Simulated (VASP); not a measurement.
# ScIn3 (Pmm2) in VASP: notebook

The runs below take ScIn3 through single point, with PBEsol+D3(BJ).

Program: VASP 6.6.1. These are calculated values, not measurements. Logs are shortened: lines on timing, memory, paths and dates and some standing lists are left out, and cuts for length are marked.

### 1 The cell of the first run

Symmetry: Pmm2, No. 25, orthorhombic system. Conventional cell: a = 4.460 Å, b = 4.460 Å, c = 4.460 Å, α = 90.00°, β = 90.00°, γ = 90.00°. Within 4.0 Å of Sc (site symmetry mm2) lie 12 In at 3.02 to 3.30 Å. Within 4.0 Å of In (site symmetry mm2) lie 4 Sc at 3.02 to 3.30 Å and 8 In at 3.02 to 3.30 Å. Within 4.0 Å of In (site symmetry mm2) lie 8 In at 3.02 to 3.30 Å and 4 Sc at 3.15 Å. Within 4.1 Å of In (site symmetry mm2) lie 4 Sc at 3.15 Å and 8 In at 3.15 to 3.16 Å.

### 2 Single point, PBEsol+D3(BJ)

INCAR reads:

```
SYSTEM = ScIn3
  PREC = Accurate
  ENCUT = 520
  EDIFF = 1E-6
  ISMEAR = 1
  SIGMA = 0.1
  LREAL = .FALSE.
  LASPH = .TRUE.
  NELM = 100
  ALGO = Normal
  ISIF = 2
  LWAVE = .FALSE.
  LCHARG = .FALSE.
  GGA = PS
  IVDW = 12
  NBANDS = 33
```

KPOINTS reads:

```
regular mesh
0
G
  6 6 6
  0 0 0
```

POSCAR reads:

```
ScIn3
1.0
    4.4600000000      0.0000000000      0.0000000000
    0.0000000000      4.4600000000      0.0000000000
    0.0000000000      0.0000000000      4.4600000000
Sc In
1 3
Direct
    0.0000000000      0.0000000000      0.0000000000
    0.0000000000      0.4551569507      0.5000000000
    0.5000000000      0.0000000000      0.5000000000
    0.5000000000      0.5000000000      0.0000000000
```

Potentials or basis: VASP PAW PBE potentials, release 64 (Sc_sv, In_d).

Command:

```sh
$ cat potpaw_PBE.64/Sc_sv/POTCAR potpaw_PBE.64/In_d/POTCAR > POTCAR
$ mpirun -np 1 vasp_std > vasp.out
```

OUTCAR:

```text
SYSTEM = ScIn3
   PREC = Accurate
   ENCUT = 520
   EDIFF = 1E-6
   ISMEAR = 1
   LREAL = .FALSE.
   LASPH = .TRUE.
   NELM = 100
   ISIF = 2
   GGA = PS
   IVDW = 12
 IVDW          = 12

 ion  position               nearest neighbor table
   1  0.000  0.000  0.000-   2 3.02   2 3.02   4 3.15   3 3.15   3 3.15   4 3.15   3 3.15   4 3.15
                             3 3.15   4 3.15   2 3.30   2 3.30
   2  0.000  0.455  0.500-   1 3.02   3 3.02   1 3.02   3 3.02   4 3.16   4 3.16   4 3.16   4 3.16
                             3 3.30   1 3.30   1 3.30   3 3.30
   3  0.500  0.000  0.500-   2 3.02   2 3.02   4 3.15   1 3.15   4 3.15   4 3.15   4 3.15   1 3.15
                             1 3.15   1 3.15   2 3.30   2 3.30
   4  0.500  0.500  0.000-   1 3.15   3 3.15   3 3.15   1 3.15   3 3.15   3 3.15   1 3.15   1 3.15
                             2 3.16   2 3.16   2 3.16   2 3.16

  LATTYP: Found a simple cubic cell.
 ALAT       =     4.4600000000

  Lattice vectors:

 A1 = (   4.4600000000,   0.0000000000,   0.0000000000)
 A2 = (   0.0000000000,   4.4600000000,   0.0000000000)
 A3 = (   0.0000000000,   0.0000000000,   4.4600000000)

Analysis of symmetry for initial positions (statically):
=====================================================================
 Subroutine PRICEL returns:
 Original cell was already a primitive cell.

 Routine SETGRP: Setting up the symmetry group for a
 simple cubic supercell.

 Subroutine GETGRP returns: Found  4 space group operations
 (whereof  4 operations were pure point group operations)
 out of a pool of 48 trial point group operations.

The static configuration has the point symmetry C_2v.

Analysis of symmetry for dynamics (positions and initial velocities):
=====================================================================
 Subroutine PRICEL returns:
 Original cell was already a primitive cell.

 Routine SETGRP: Setting up the symmetry group for a
 simple cubic supercell.

 Subroutine GETGRP returns: Found  4 space group operations
 (whereof  4 operations were pure point group operations)
 out of a pool of 48 trial point group operations.

The dynamic configuration has the point symmetry C_2v.

 Subroutine INISYM returns: Found  4 space group operations
 (whereof  4 operations are pure point group operations),
 and found     1 'primitive' translations

----------------------------------------------------------------------------------------

                                     Primitive cell

  volume of cell :      88.7165

[... 95 lines left out ...]
   NSW    =      0    number of steps for IOM
   IBRION =     -1    ionic relax: 0-MD 1-quasi-New 2-CG
   NFREE  =      0    steps in history (QN), initial steepest desc. (CG)
   ISIF   =      2    stress and relaxation
   ISYM   =      2    0-nonsym 1-usesym 2-fastsym
   POTIM  = 0.5000    time-step for ionic-motion
   TEBEG  =    0.0;   TEEND  =   0.0 temperature during run
   PSTRESS=    0.0 pullay stress
   NELECT =      50.0000    total number of electrons
   NUPDOWN=      -1.0000    fix difference up-down
   EMIN   =  10.00;   EMAX   =-10.00  energy-range for DOS
   EFERMI =   0.00;   METHOD = LEGACY
   ISMEAR =     1;   SIGMA  =   0.10  broadening in eV -4-tet -1-fermi 0-gaus
   EFERMI_NEDOS =   21; number of points for ismear=-14 and -15
   IALGO  =     38    algorithm
   IMIX   =      4    mixing-type and parameters
     AMIX     =   0.40;   BMIX     =  1.00
     AMIX_MAG =   1.60;   BMIX_MAG =  1.00
  volume/ion in A,a.u.               =      22.18       149.67
  Fermi-wavevector in a.u.,A,eV,Ry     =   1.352270  2.555419 24.880066  1.828633
  Thomas-Fermi vector in A             =   2.479622
   LORBIT       =      0    0 simple, 1 ext, 2 COOP (PROOUT), +10 PAW based schemes
   GGA     = PS    functional components
   LHFCALC =     F    Hartree Fock is set to
   AEXX    =    0.0000 exact exchange contribution
   IVDW    =    12    specifies the selected vdW correction
   LEPSILON=     F    determine dielectric tensor
   LRPA    =     F    only Hartree local field effects (RPA)
 non-spin polarized calculation
 Methfessel and Paxton  Order N= 1 SIGMA  =   0.10
  energy-cutoff  :      520.00
  volume of cell :       88.72
 maximum number of plane-waves:      2440
 NGX is ok and might be reduce to    36
   NGX = 17   NGY = 17   NGZ = 17

 number of electron      50.0000011 magnetization

 Free energy of the ion-electron system (eV)
  ---------------------------------------------------
  ext. energy  EPLUGINS =         0.00000000
  ---------------------------------------------------
  free energy    TOTEN  =       -16.99165338 eV

  energy without entropy =      -16.99165669  energy(sigma->0) =      -16.99165448

 E-fermi :   8.1960     XC(G=0): -11.0139

 val. band max:        8.1670135676   @ k =   0.3333   0.0000   0.3333
 cond. band min:       8.3946950563   @ k =   0.0000   0.3333   0.3333
 fundamental gap:      0.2276814887
 Fermi energy:         8.1960110985

 k-point     1 :       0.0000    0.0000    0.0000
  band No.  band energies     occupation
      1     -41.4458      2.00000
      2     -20.1934      2.00000
      3     -20.1895      2.00000
      4     -20.1884      2.00000
      5      -6.8181      2.00000
      6      -6.8084      2.00000
[... 853 lines left out ...]
     32      12.2339      0.00000
     33      12.6372      0.00000

 [... further k-points ...]

------------------------ aborting loop because EDIFF is reached ----------------------------------------

 Edisp (eV)   -1.71448

 E8    (eV) :    -1.2361

  FORCE on cell =-STRESS in cart. coord.  units (eV):
  Direction    XX          YY          ZZ          XY          YZ          ZX
  --------------------------------------------------------------------------------------
  -------------------------------------------------------------------------------------
  Total      -1.71696    -1.60329    -1.62246     0.00000     0.00000     0.00000
  in kB     -31.00750   -28.95458   -29.30085     0.00000     0.00000     0.00000
  external pressure =      -29.75 kB  Pullay stress =        0.00 kB

 VOLUME and BASIS-vectors are now :
 -----------------------------------------------------------------------------
  energy-cutoff  :      520.00
  volume of cell :       88.72
      direct lattice vectors                 reciprocal lattice vectors
     4.460000000  0.000000000  0.000000000     0.224215247  0.000000000  0.000000000
     0.000000000  4.460000000  0.000000000     0.000000000  0.224215247  0.000000000
     0.000000000  0.000000000  4.460000000     0.000000000  0.000000000  0.224215247

 POSITION                                       TOTAL-FORCE (eV/Angst)
 -----------------------------------------------------------------------------------
      0.00000      0.00000      0.00000         0.000000     -0.490002      0.000000
      0.00000      2.03000      2.23000         0.000000      0.825154      0.000000
      2.23000      0.00000      2.23000         0.000000     -0.470124      0.000000
      2.23000      2.23000      0.00000         0.000000      0.134972      0.000000
 -----------------------------------------------------------------------------------
    total drift:                                0.000000      0.000362     -0.000002

  FREE ENERGIE OF THE ION-ELECTRON SYSTEM (eV)
  ---------------------------------------------------
  free  energy   TOTEN  =       -18.7061380375 eV

  energy  without entropy=      -18.7061413480  energy(sigma->0) =      -18.70613914
```

It took 2 min on 1 thread of Intel Xeon Platinum 8488C (Sapphire Rapids), shared host; peak memory 0.32 GiB.

Results:

| Item | Value |
| --- | --- |
| Free energy | -18.7061 eV |
| Pressure | -3.0 GPa |
| Largest force | 0.825 eV/Å |
| Band gap on the k mesh | zero (bands 25 and 26 overlap by 3.36 eV) |
| Dispersion energy per atom | -0.429 eV |

Forces in eV/Å, atoms in the order of the input:
```
Sc   0.000 -0.490  0.000
In   0.000  0.825  0.000
In   0.000 -0.470  0.000
In   0.000  0.135  0.000
```

Stress tensor (GPa, compression positive):
```
-3.10  0.00  0.00
 0.00 -2.90  0.00
 0.00  0.00 -2.93
```

Levels at points of the mesh, in eV from the Fermi level:
```
           k point  band 22  band 23  band 24  band 25  band 26  band 27  band 28  band 29
(0.00, 0.00, 0.00)    -2.57    -1.99    -1.98    -1.81     1.34     1.37     1.37     2.41
(0.50, 0.00, 0.00)    -1.47    -1.45    -1.02    -1.00     0.97     1.24     1.40     1.66
(0.00, 0.50, 0.00)    -1.45    -1.44    -1.17    -0.75     1.18     1.24     1.28     1.37
(0.00, 0.00, 0.50)    -1.47    -1.45    -0.95    -0.92     1.15     1.25     1.29     1.40
(0.50, 0.50, 0.00)    -5.91    -4.06    -0.38    -0.38     1.12     1.57     1.65     2.05
(0.00, 0.50, 0.50)    -5.82    -4.09    -0.44    -0.36     1.10     1.50     1.62     2.11
(0.50, 0.00, 0.50)    -5.91    -4.06    -0.37    -0.32     1.12     1.55     1.62     2.03
(0.50, 0.50, 0.50)    -4.89    -4.09    -3.01    -2.98    -2.94     1.32     1.85     1.87
```

Caveat: three body term missing; the PAW data sets were made with another functional, which shifts forces and pressure a little; spin-orbit coupling is left out, which moves the levels of the heavy elements.

### 3 Single point, PBEsol+D3(BJ)

INCAR reads:

```
SYSTEM = ScIn3
PREC = Accurate
ENCUT = 520
EDIFF = 1E-7
ISMEAR = 1
SIGMA = 0.1
LREAL = .FALSE.
LASPH = .TRUE.
NELM = 80
ALGO = Normal
ISIF = 2
LWAVE = .FALSE.
LCHARG = .TRUE.
GGA = PS
IVDW = 12
LELF = .TRUE.
LVHAR = .TRUE.
NBANDS = 33
```

KPOINTS reads:

```
Automatic mesh
0
G
  6 6 6
  0 0 0
```

Edit POSCAR of step 2 so:

```diff
@@ -9,3 +9,3 @@
     0.0000000000      0.0000000000      0.0000000000
-    0.0000000000      0.4551569507      0.5000000000
+    0.0000000000      0.5448430493      0.5000000000
     0.5000000000      0.0000000000      0.5000000000
```

Potentials or basis: VASP PAW PBE potentials, release 64 (Sc_sv, In_d).

Command:

```sh
$ cat potpaw_PBE.64/Sc_sv/POTCAR potpaw_PBE.64/In_d/POTCAR > POTCAR
$ mpirun -np 1 vasp_std > vasp.out
```

Run time: 2.2 min. Hardware: 1 thread of Intel Xeon Platinum 8488C (Sapphire Rapids), shared host; peak memory 0.32 GiB.

Results (log left out):

- Free energy: -18.7061 eV
- Pressure: -3.0 GPa
- Largest force: 0.825 eV/Å
- Band gap on the k mesh: zero (bands 25 and 26 overlap by 3.36 eV)
- Dispersion energy per atom: -0.429 eV

Forces in eV/Å, atoms in the order of the input:
```
Sc   0.000  0.490  0.000
In   0.000 -0.825  0.000
In   0.000  0.470  0.000
In   0.000 -0.135  0.000
```

Stress tensor (GPa, compression positive):
```
-3.10  0.00  0.00
 0.00 -2.90  0.00
 0.00  0.00 -2.93
```

Levels at points of the mesh, in eV from the Fermi level:
| k point | band 23 | band 24 | band 25 | band 26 | band 27 | band 28 |
| --- | --- | --- | --- | --- | --- | --- |
| (0.00, 0.00, 0.00) | -1.99 | -1.98 | -1.81 | 1.34 | 1.37 | 1.37 |
| (0.50, 0.00, 0.00) | -1.45 | -1.02 | -1.00 | 0.97 | 1.24 | 1.40 |
| (0.00, 0.50, 0.00) | -1.44 | -1.17 | -0.75 | 1.18 | 1.24 | 1.28 |
| (0.00, 0.00, 0.50) | -1.45 | -0.95 | -0.92 | 1.15 | 1.25 | 1.29 |
| (0.50, 0.50, 0.00) | -4.06 | -0.38 | -0.38 | 1.12 | 1.57 | 1.65 |
| (0.00, 0.50, 0.50) | -4.09 | -0.44 | -0.36 | 1.10 | 1.50 | 1.62 |
| (0.50, 0.00, 0.50) | -4.06 | -0.37 | -0.32 | 1.12 | 1.55 | 1.62 |
| (0.50, 0.50, 0.50) | -4.09 | -3.01 | -2.98 | -2.94 | 1.32 | 1.85 |

Caveat: three body term missing; the PAW data sets were made with another functional, which shifts forces and pressure a little; spin-orbit coupling is left out, which moves the levels of the heavy elements.
